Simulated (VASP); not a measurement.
Write the native input for VASP 6.6.1 that does the following.

```
Task                   : single point
Functional             : PBE
Potentials or basis    : VASP PAW PBE potentials, release 64 (Ba_sv, N)
Cutoff                 : 900 eV
k mesh                 : 8 × 8 × 8
Occupations            : gaussian, width 0.02 eV
Spin                   : no spin polarisation
Further INCAR settings : ADDGRID = False; ALGO = Normal; EDIFF = 1e-08; NBANDS = 20
```

The structure of Ba2N lies in POSCAR:

```
Ba2N
1.0
    2.0145000000      1.1630721173      7.4750000000
   -2.0145000000      1.1630721173      7.4750000000
    0.0000000000     -2.3261442346      7.4750000000
Ba N
2 1
Direct
    0.7335300000      0.7335300000      0.7335300000
    0.2664700000      0.2664700000      0.2664700000
    0.0000000000      0.0000000000      0.0000000000
```

The input as run:

INCAR

```
PREC = Accurate
ENCUT = 900
EDIFF = 1E-8
ISMEAR = 0
SIGMA = 0.02
LREAL = F
LASPH = T
NELM = 100
ALGO = Normal
ISIF = 2
LWAVE = F
LCHARG = F
GGA = PE
NBANDS = 20
ADDGRID = F
```

KPOINTS

```
Automatic mesh
0
Gamma
  8 8 8
```

Potentials or basis: VASP PAW PBE potentials, release 64 (Ba_sv, N).

The run is started by

```sh
$ cat potpaw_PBE.64/Ba_sv/POTCAR potpaw_PBE.64/N/POTCAR > POTCAR
$ mpirun -np 1 vasp_std > vasp.out
```

Results of the run:

| Property | Result |
| --- | --- |
| Pressure | 0.8 GPa |
| Largest force | 0.068 eV/Å |
| Band gap on the k mesh | none (metal or under the smearing width) |

Run time: 18 min on 1 thread of Intel(R) Xeon(R) Platinum 8259CL CPU @ 2.50GHz (Skylake/Cascade Lake) (shared host), peak memory 1.1 GiB.
